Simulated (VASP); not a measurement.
The system is SbAs.

```
Sb As
1.0
     2.03271    1.17359    3.71659
    -2.03271    1.17359    3.71659
     0.00000   -2.34718    3.71659
Sb As
1 1
Cartesian
  0.0000 0.0000 2.5544
  0.0000 0.0000 8.5954
```

The cell is a database's computed one.

| Property | Result |
| --- | --- |
| Program | VASP 6.6.1 |
| Task | relaxation of cell and atoms |
| Functional | optB86b-vdW |
| Potentials or basis | VASP PAW PBE potentials, release 64 (Sb, As) |
| Cutoff | 600 eV |
| k mesh | 12 × 12 × 10 |
| Occupations | gaussian, width 0.03 eV |
| Spin | no spin polarisation |

At the start: pressure 0.5 GPa; volume 26.60 Å³/atom.

Task: How do energy, volume and symmetry change on relaxing?

Result: Over 9 steps the energy falls by 5.9 meV/atom and the volume is 26.07 Å³/atom (-2.0 %); space group R3m (No. 160, to 0.05 Å).

Step by step:
| step | energy change (eV) | largest force (eV/Å) | pressure (GPa) | volume (Å³) |
| --- | --- | --- | --- | --- |
| 1 | 0.0000 | 0.2678 | 0.48 | 53.20 |
| 2 | -0.0043 | 0.0483 | -0.75 | 53.81 |
| 3 | -0.0043 | 0.0683 | -0.64 | 53.75 |
| 4 | -0.0079 | 0.0356 | -0.39 | 53.20 |
| 5 | -0.0108 | 0.0176 | 0.16 | 52.18 |
| 6 | -0.0116 | 0.0296 | -0.07 | 52.24 |
| 7 | -0.0116 | 0.0330 | -0.14 | 52.26 |
| 8 | -0.0117 | 0.0146 | 0.15 | 52.04 |
| 9 | -0.0117 | 0.0059 | 0.03 | 52.13 |

Final structure:
```
Sb As
1.0
     2.04639    1.18148    3.59366
    -2.04639    1.18148    3.59366
     0.00000   -2.36297    3.59366
Sb As
1 1
Direct
  0.23266 0.23266 0.23266
  0.76734 0.76734 0.76734
```

Caveat: the PAW data sets were made with another functional, which shifts forces and pressure a little.

Run time: the optB86b-vdW cell relaxation behind this (2 atoms in its input) took 9.8 min of wall time on one MPI rank of Intel Xeon 6975P-C (Granite Rapids). Launch command: `mpirun -np 1 vasp_std > vasp.out`. The host was shared, so the time is rough.
